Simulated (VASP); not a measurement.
# CoC23 (a cell with a defect) in VASP: further runs

Runs on CoC23 (a cell with a defect). Level: PBEsol+U. Tasks: single point, relaxation of the atoms.

All numbers are computed with VASP 6.6.1; they aren't measurements. Logs are shortened: lines on timing, memory, paths and dates and some standing lists are left out, and cuts for length are marked.

**1. Starting point**

The cell holds a defect, 24 atoms: a = 7.566 Å, b = 5.044 Å, c = 5.044 Å, α = 60.00°, β = 60.00°, γ = 60.00°.

**2. Single point, PBEsol+U, collinear spin, ferromagnetic start**

INCAR reads:

```
SYSTEM = CoC23
PREC = Accurate ; ENCUT = 450
EDIFF = 1E-5 ; ISMEAR = 0
SIGMA = 0.03 ; LREAL = Auto
LASPH = .TRUE. ; NELM = 120
ALGO = Normal ; ISIF = 2
LWAVE = .FALSE. ; LCHARG = .FALSE.
ISPIN = 2 ; MAGMOM = 1 0 0 0 0 0 0 0 0 0 0 0 0 0 0 0 0 0 0 0 0 0 0 0
LORBIT = 11 ; NUPDOWN = 1
LMAXMIX = 4 ; LDAU = .TRUE.
LDAUTYPE = 2 ; LDAUL = 2 -1
LDAUU = 6 0 ; LDAUJ = 0 0
LDAUPRINT = 1 ; GGA = PS
NBANDS = 72 ; ISYM = 0
KPAR = 4
```

KPOINTS reads:

```
Automatic mesh
0
G
  3 4 4
  0 0 0
```

POSCAR reads:

```
CoC23                                   
1.0
    0.0000000000      5.3503200000      5.3503200000
    3.5668800000      0.0000000000      3.5668800000
    3.5668800000      3.5668800000      0.0000000000
  Co              C             
     1    23
Direct
     0.9983324907932565    0.0008668805022164    0.9976836596459712
     0.0009393379283153    0.9991166859729713    0.4962649425970048
     0.0009486416673892    0.4990705284221525    0.9963917883437972
     0.0010251057200016    0.4993562876872253    0.4964964277620974
     0.3338571370441947    0.0015523767317111    0.9989417318547115
     0.3386385622832975    0.9988098232821918    0.4897038082797182
     0.3386783114898459    0.4925112166993523    0.9960112183936440
     0.3330865140533815    0.5000525285321722    0.4974779614301031
     0.6680797438506496    0.9981919862584894    0.9954356231269985
     0.6617484392551822    0.0015963002176802    0.5020260667810995
     0.6617755987224023    0.5048192120534586    0.9988511416472495
     0.6678922875307317    0.4990057786046572    0.4963414657402317
     0.0938058313413729    0.1360516259934186    0.1333137871420144
     0.0958257624133339    0.1345008982472740    0.5827476977411632
     0.0959036041227929    0.5857778861116222    0.1315700479705288
     0.0848247796129922    0.6240651402706145    0.6213413024191135
     0.4254402855522293    0.1185730660177272    0.1157301308667261
     0.4136791897972215    0.1253445160816807    0.6267933178006823
     0.4137354827495483    0.6293276057246892    0.1227572250974908
     0.4183553073724433    0.6233447393613046    0.6205495436234926
     0.7176726162710478    0.1417426186056196    0.1389440289229677
     0.7511459928247689    0.1251757088315824    0.6210412417467974
     0.7511395222451591    0.6237799542201344    0.1224807621671123
     0.7491864553584587    0.6249916355700484    0.6222230788992771
```

Potentials or basis: VASP PAW PBE potentials, release 64 (Co, C).

The run is started by

```
cat potpaw_PBE.64/Co/POTCAR potpaw_PBE.64/C/POTCAR > POTCAR
mpirun -np 4 vasp_std > vasp.out
```

OUTCAR:

```text
SYSTEM = CoC23
   PREC = Accurate
   ENCUT = 450
   EDIFF = 1E-5
   ISMEAR = 0
   LREAL = Auto
   LASPH = .TRUE.
   NELM = 120
   ISIF = 2
   ISPIN = 2
   LORBIT = 11
   NUPDOWN = 1
   GGA = PS
   ISYM = 0

 ion  position               nearest neighbor table
   1  0.998  0.001  0.998-  13 1.71  14 1.71  15 1.71  21 1.73   9 2.51   3 2.52   2 2.52   4 2.52
                             4 2.52   2 2.52   3 2.52   5 2.54  11 2.54  10 2.55   6 2.57   7 2.57
   2  0.001  0.999  0.496-  13 1.50  14 1.51  22 1.54  16 1.54   1 2.52   1 2.52
   3  0.001  0.499  0.996-  13 1.50  15 1.51  23 1.54  16 1.54   1 2.52   1 2.52
   4  0.001  0.499  0.496-  14 1.51  15 1.51  16 1.55  24 1.56   1 2.52   1 2.52
   5  0.334  0.002  0.999-  13 1.49  17 1.53  18 1.53  19 1.53   1 2.54
   6  0.339  0.999  0.490-  14 1.51  17 1.54  20 1.55  18 1.55   1 2.57
   7  0.339  0.493  0.996-  15 1.50  17 1.54  20 1.55  19 1.55   1 2.57
   8  0.333  0.500  0.497-  16 1.53  20 1.54  18 1.54  19 1.54
   9  0.668  0.998  0.995-  17 1.50  21 1.50  22 1.54  23 1.54   1 2.51
  10  0.662  0.002  0.502-  21 1.50  18 1.53  24 1.55  22 1.55   1 2.55
  11  0.662  0.505  0.999-  21 1.50  19 1.53  24 1.55  23 1.55   1 2.54
  12  0.668  0.499  0.496-  24 1.54  22 1.54  23 1.54  20 1.54
  13  0.094  0.136  0.133-   5 1.49   2 1.50   3 1.50   1 1.71
  14  0.096  0.135  0.583-   6 1.51   2 1.51   4 1.51   1 1.71
  15  0.096  0.586  0.132-   7 1.50   3 1.51   4 1.51   1 1.71
  16  0.085  0.624  0.621-   8 1.53   3 1.54   2 1.54   4 1.55
  17  0.425  0.119  0.116-   9 1.50   5 1.53   7 1.54   6 1.54
  18  0.414  0.125  0.627-  10 1.53   5 1.53   8 1.54   6 1.55
  19  0.414  0.629  0.123-  11 1.53   5 1.53   8 1.54   7 1.55
  20  0.418  0.623  0.621-   8 1.54  12 1.54   7 1.55   6 1.55
  21  0.718  0.142  0.139-   9 1.50  11 1.50  10 1.50   1 1.73
  22  0.751  0.125  0.621-  12 1.54   9 1.54   2 1.54  10 1.55
  23  0.751  0.624  0.122-  12 1.54   9 1.54   3 1.54  11 1.55
  24  0.749  0.625  0.622-  12 1.54  10 1.55  11 1.55   4 1.56

IMPORTANT INFORMATION: All symmetrisations will be switched off!
NOSYMM: (Re-)initialisation of all symmetry stuff for point group C_1.

----------------------------------------------------------------------------------------

                                     Primitive cell

  volume of cell :     136.1403

  direct lattice vectors                    reciprocal lattice vectors
     0.000000000  5.350320000  5.350320000    -0.093452354  0.093452354  0.093452354
     3.566880000  0.000000000  3.566880000     0.140178531 -0.140178531  0.140178531
     3.566880000  3.566880000  0.000000000     0.140178531  0.140178531 -0.140178531

  length of vectors
     7.566495107  5.044330071  5.044330071     0.161864226  0.242796338  0.242796338

  position of ions in fractional coordinates (direct lattice)
     0.998332491  0.000866881  0.997683660
     0.000939338  0.999116686  0.496264943
[... 222 lines left out ...]
  ---------------------------------------------------
  ext. energy  EPLUGINS =         0.00000000
  ---------------------------------------------------
  free energy    TOTEN  =      -218.36478904 eV

  energy without entropy =     -218.36369505  energy(sigma->0) =     -218.36424204

 E-fermi :   9.7058     XC(G=0): -13.6216

 val. band max:       12.0252720819   @ k =   0.3333   0.5000   0.5000
 cond. band min:      12.0555992597   @ k =   0.3333  -0.2500   0.2500
 fundamental gap:      0.0303271778
 Fermi energy:        12.0439249290

 spin component 1

 k-point     1 :       0.0000    0.0000    0.0000
  band No.  band energies     occupation
      1     -11.4193      1.00000
      2      -8.5558      1.00000
      3      -8.2755      1.00000
      4      -5.9490      1.00000
      5      -5.8251      1.00000
      6      -5.8014      1.00000
[... 3113 lines left out ...]
     61      17.7568      0.00000
     62      18.0155      0.00000

 [... further k-points ...]

 [bands above 62 left out]

------------------------ aborting loop because EDIFF is reached ----------------------------------------

  FORCE on cell =-STRESS in cart. coord.  units (eV):
  Direction    XX          YY          ZZ          XY          YZ          ZX
  --------------------------------------------------------------------------------------
  -------------------------------------------------------------------------------------
  Total       15.7686682     14.7431710     14.7413663     -2.0070293      1.6868697     -2.0372410
  in kB      185.5747336    173.5060942    173.4848553    -23.6198717     19.8520500    -23.9754211
  external PRESSURE =     177.5218944 kB  Pullay stress =       0.0000000 kB

 VOLUME and BASIS-vectors are now :
 -----------------------------------------------------------------------------
  energy-cutoff  :      450.00
  volume of cell :      136.14
      direct lattice vectors                 reciprocal lattice vectors
     0.000000000  5.350320000  5.350320000    -0.093452354  0.093452354  0.093452354
     3.566880000  0.000000000  3.566880000     0.140178531 -0.140178531  0.140178531
     3.566880000  3.566880000  0.000000000     0.140178531  0.140178531 -0.140178531

 POSITION                                       TOTAL-FORCE (eV/Angst)
 -----------------------------------------------------------------------------------
      3.56171      8.90002      5.34449         0.002352      0.034682      0.012075
      5.33385      1.77514      3.56876         0.014114     -0.019532     -0.013383
      5.33413      3.55909      1.78520         0.010837     -0.008358     -0.017437
      3.55209      1.77643      1.78663         0.007463     -0.003691     -0.002329
      3.56864      5.34935      1.79178        -0.017741     -0.025774     -0.023158
      5.30935      3.55854      5.37446         0.023733      0.016503     -0.011344
[... 16 lines left out ...]
      2.66182      4.45571      6.24379         0.003657     -0.005581      0.001869
      4.44867      6.22778      6.23766         0.013937     -0.010329     -0.008170
 -----------------------------------------------------------------------------------
    total drift:                                0.001089      0.000348      0.001416

  FREE ENERGIE OF THE ION-ELECTRON SYSTEM (eV)
  ---------------------------------------------------
  free  energy   TOTEN  =      -218.3647890379 eV

  energy  without entropy=     -218.3636950473  energy(sigma->0) =     -218.36424204

 total charge

# of ion       s       p       d       tot
------------------------------------------
    1        0.778   0.818   8.289   9.884
    2        0.833   1.763   0.000   2.597
    3        0.833   1.763   0.000   2.596
    4        0.831   1.751   0.000   2.582
    5        0.836   1.778   0.000   2.615
    6        0.831   1.752   0.000   2.583
[... 16 lines left out ...]
   23        0.828   1.739   0.000   2.566
   24        0.826   1.729   0.000   2.555
--------------------------------------------------
tot         19.996  41.219   8.289  69.504

 magnetization (x)

# of ion       s       p       d       tot
------------------------------------------
    1        0.007   0.086   0.744   0.837
    2        0.001   0.001   0.000   0.002
    3        0.001   0.001   0.000   0.002
    4        0.001   0.001   0.000   0.002
    5        0.002   0.002   0.000   0.005
    6        0.001   0.002   0.000   0.003
[... 16 lines left out ...]
   23        0.001   0.004   0.000   0.005
   24        0.001   0.004   0.000   0.005
--------------------------------------------------
tot          0.029   0.080   0.744   0.853
```

It took 3.1 min on 4 MPI ranks of Intel Xeon 6975P-C (Granite Rapids), shared host; peak memory 0.47 GiB.

Results:

| Property | Result |
| --- | --- |
| Free energy | -218.3648 eV |
| Largest force | 0.206 eV/Å |
| Net moment | 1.00 μB per cell |
| Site moments | Co +0.84; C +0.00, +0.01, -0.00, -0.02, +0.02 μB |
| Valence electrons inside the program's atomic spheres | Co 9.88; C 2.60, 2.58, 2.62, 2.61, 2.65, 2.63, 2.57, 2.56 |

Forces on the atoms (eV/Å):
```
Co   0.002  0.035  0.012
C    0.014 -0.020 -0.013
C    0.011 -0.008 -0.017
C    0.007 -0.004 -0.002
C   -0.018 -0.026 -0.023
C    0.024  0.017 -0.011
C    0.022 -0.010  0.013
C    0.000 -0.007  0.001
C   -0.001  0.039  0.039
C   -0.020 -0.006  0.027
C   -0.025  0.028 -0.012
C   -0.005  0.000  0.011
C   -0.117 -0.116 -0.113
C    0.094  0.101 -0.099
C    0.106 -0.117  0.086
C   -0.003  0.005  0.005
C    0.008  0.002 -0.008
C   -0.012 -0.004  0.005
C   -0.001 -0.011  0.008
C    0.013 -0.001 -0.008
C   -0.120  0.122  0.114
C    0.002 -0.005 -0.010
C    0.004 -0.006  0.002
C    0.014 -0.010 -0.008
```

Eigenvalues of the final occupation matrices:
| site | spin | trace | eigenvalues |
| --- | --- | --- | --- |
| site 1 d | 1 | 4.55 | 0.86 0.87 0.90 0.96 0.96 |
| site 1 d | 2 | 3.81 | 0.60 0.64 0.65 0.96 0.96 |

Caveat: the k mesh is coarse (spacing up to 0.38 Å⁻¹), so the values aren't converged; the cutoff is under 1.25 times the usual one of these potentials, so pressure, stress and relaxed cells hold a basis-set (Pulay) error; the PAW data sets were made with another functional, which shifts forces and pressure a little; the total moment is fixed, so each spin has its own Fermi level; the U is typed as a test and isn't derived for this compound. The state reached can hang on the start; a lower one may exist.

**3. Single point, PBEsol+U, collinear spin, ferromagnetic start**

INCAR, as its differences from that of step 2:

```diff
@@ -11,3 +11,3 @@
 LDAUTYPE = 2 ; LDAUL = 2 -1
-LDAUU = 6 0 ; LDAUJ = 0 0
+LDAUU = 4 0 ; LDAUJ = 0 0
 LDAUPRINT = 1 ; GGA = PS
```

KPOINTS reads:

```
Automatic mesh
0
G
  3 5 5
  0 0 0
```

POSCAR is that of step 2.

Potentials or basis: VASP PAW PBE potentials, release 64 (Co, C).

The run is started by

```
cat potpaw_PBE.64/Co/POTCAR potpaw_PBE.64/C/POTCAR > POTCAR
mpirun -np 4 vasp_std > vasp.out
```

It took 4.2 min on 4 MPI ranks of Intel Xeon 6975P-C (Granite Rapids), shared host; peak memory 0.54 GiB.

The run converged. Its results:

- Free energy: -219.5962 eV
- Largest force: 0.150 eV/Å
- Net moment: 1.00 μB per cell
- Site moments: Co +0.72; C +0.00, +0.01, -0.00, -0.01, +0.04 μB
- Valence electrons inside the program's atomic spheres: Co 9.79; C 2.60, 2.58, 2.62, 2.61, 2.65, 2.63, 2.57, 2.56

Forces in eV/Å, atoms in the order of the input:
```
Co   0.077 -0.037 -0.062
C    0.029 -0.023 -0.029
C    0.026 -0.024 -0.021
C    0.006 -0.012 -0.010
C    0.004  0.000  0.003
C   -0.006 -0.001  0.022
C   -0.007  0.024 -0.004
C   -0.008 -0.003  0.005
C    0.009  0.008  0.008
C    0.002 -0.007  0.003
C   -0.004  0.003 -0.013
C   -0.008  0.000  0.011
C   -0.134  0.045  0.050
C   -0.026  0.091  0.034
C   -0.013  0.016  0.076
C   -0.006  0.013  0.013
C   -0.012  0.012  0.001
C    0.001  0.000 -0.003
C    0.012 -0.020  0.012
C    0.014 -0.004 -0.011
C    0.007 -0.051 -0.058
C    0.007 -0.002 -0.016
C    0.008 -0.012  0.004
C    0.022 -0.015 -0.012
```

Eigenvalues of the final occupation matrices:
```csv
site,spin,trace,eigenvalues
site 1 d,1,4.43,0.83 0.83 0.88 0.95 0.95
site 1 d,2,3.81,0.62 0.65 0.65 0.94 0.94
```

Caveat: the cutoff is under 1.25 times the usual one of these potentials, so pressure, stress and relaxed cells hold a basis-set (Pulay) error; the PAW data sets were made with another functional, which shifts forces and pressure a little; the total moment is fixed, so each spin has its own Fermi level; the U is typed as a test and isn't derived for this compound. The state reached can hang on the start; a lower one may exist.

**4. Single point, PBEsol+U, collinear spin, ferromagnetic start**

INCAR, as its differences from that of step 3:

```diff
@@ -7,4 +7,4 @@
 LWAVE = .FALSE. ; LCHARG = .FALSE.
-ISPIN = 2 ; MAGMOM = 1 0 0 0 0 0 0 0 0 0 0 0 0 0 0 0 0 0 0 0 0 0 0 0
-LORBIT = 11 ; NUPDOWN = 1
+ISPIN = 2 ; MAGMOM = 5 0 0 0 0 0 0 0 0 0 0 0 0 0 0 0 0 0 0 0 0 0 0 0
+LORBIT = 11 ; NUPDOWN = 5
 LMAXMIX = 4 ; LDAU = .TRUE.
```

KPOINTS reads:

```
Automatic mesh
0
G
  3 4 4
  0 0 0
```

POSCAR is that of step 3.

The run is started by

```
cat potpaw_PBE.64/Co/POTCAR potpaw_PBE.64/C/POTCAR > POTCAR
mpirun -np 4 vasp_std > vasp.out
```

It took 3.5 min on 4 MPI ranks of Intel Xeon 6975P-C (Granite Rapids), shared host; peak memory 0.46 GiB.

It converged, with:

```yaml
Free_energy: -215.1777 eV
Largest_force: 2.468 eV/Å
Net_moment: 5.00 μB per cell
Site_moments: Co +3.03; C +0.03, +0.02, +0.01, -0.00, +0.26, +0.09, +0.04, +0.21 μB
Valence_electrons_inside_the_program's_atomic_spheres: Co 9.52; C 2.59, 2.58, 2.61, 2.71, 2.69, 2.57, 2.68, 2.56
```

Forces in eV/Å, atoms in the order of the input:
```
Co   0.454 -0.620 -0.643
C   -0.013 -0.012  0.571
C   -0.016  0.573 -0.009
C   -0.573  0.020  0.024
C    0.124 -0.022 -0.019
C    0.084 -0.115 -0.067
C    0.083 -0.066 -0.118
C   -0.021  0.017  0.026
C    0.056 -0.186 -0.185
C    0.056 -0.019 -0.046
C    0.050 -0.046 -0.026
C    0.016 -0.026 -0.014
C    1.355  1.458  1.459
C   -1.478 -1.195  1.496
C   -1.466  1.481 -1.210
C    0.026 -0.025 -0.024
C   -0.086  0.026  0.015
C   -0.057  0.025 -0.003
C   -0.046 -0.019  0.037
C    0.026  0.031  0.024
C    1.373 -1.203 -1.212
C   -0.007 -0.015 -0.041
C   -0.006 -0.037 -0.009
C    0.065 -0.026 -0.023
```

Eigenvalues of the final occupation matrices:
| site | spin | trace | eigenvalues |
| --- | --- | --- | --- |
| site 1 d | 1 | 5.07 | 0.98 0.98 1.03 1.04 1.04 |
| site 1 d | 2 | 2.56 | 0.10 0.10 0.78 0.79 0.79 |

Caveat: the k mesh is coarse (spacing up to 0.38 Å⁻¹), so the values aren't converged; the cutoff is under 1.25 times the usual one of these potentials, so pressure, stress and relaxed cells hold a basis-set (Pulay) error; the pressure on the cell as given is tens of GPa; the PAW data sets were made with another functional, which shifts forces and pressure a little; the total moment is fixed, so each spin has its own Fermi level; the U is typed as a test and isn't derived for this compound.

[end of part 1 of 2]
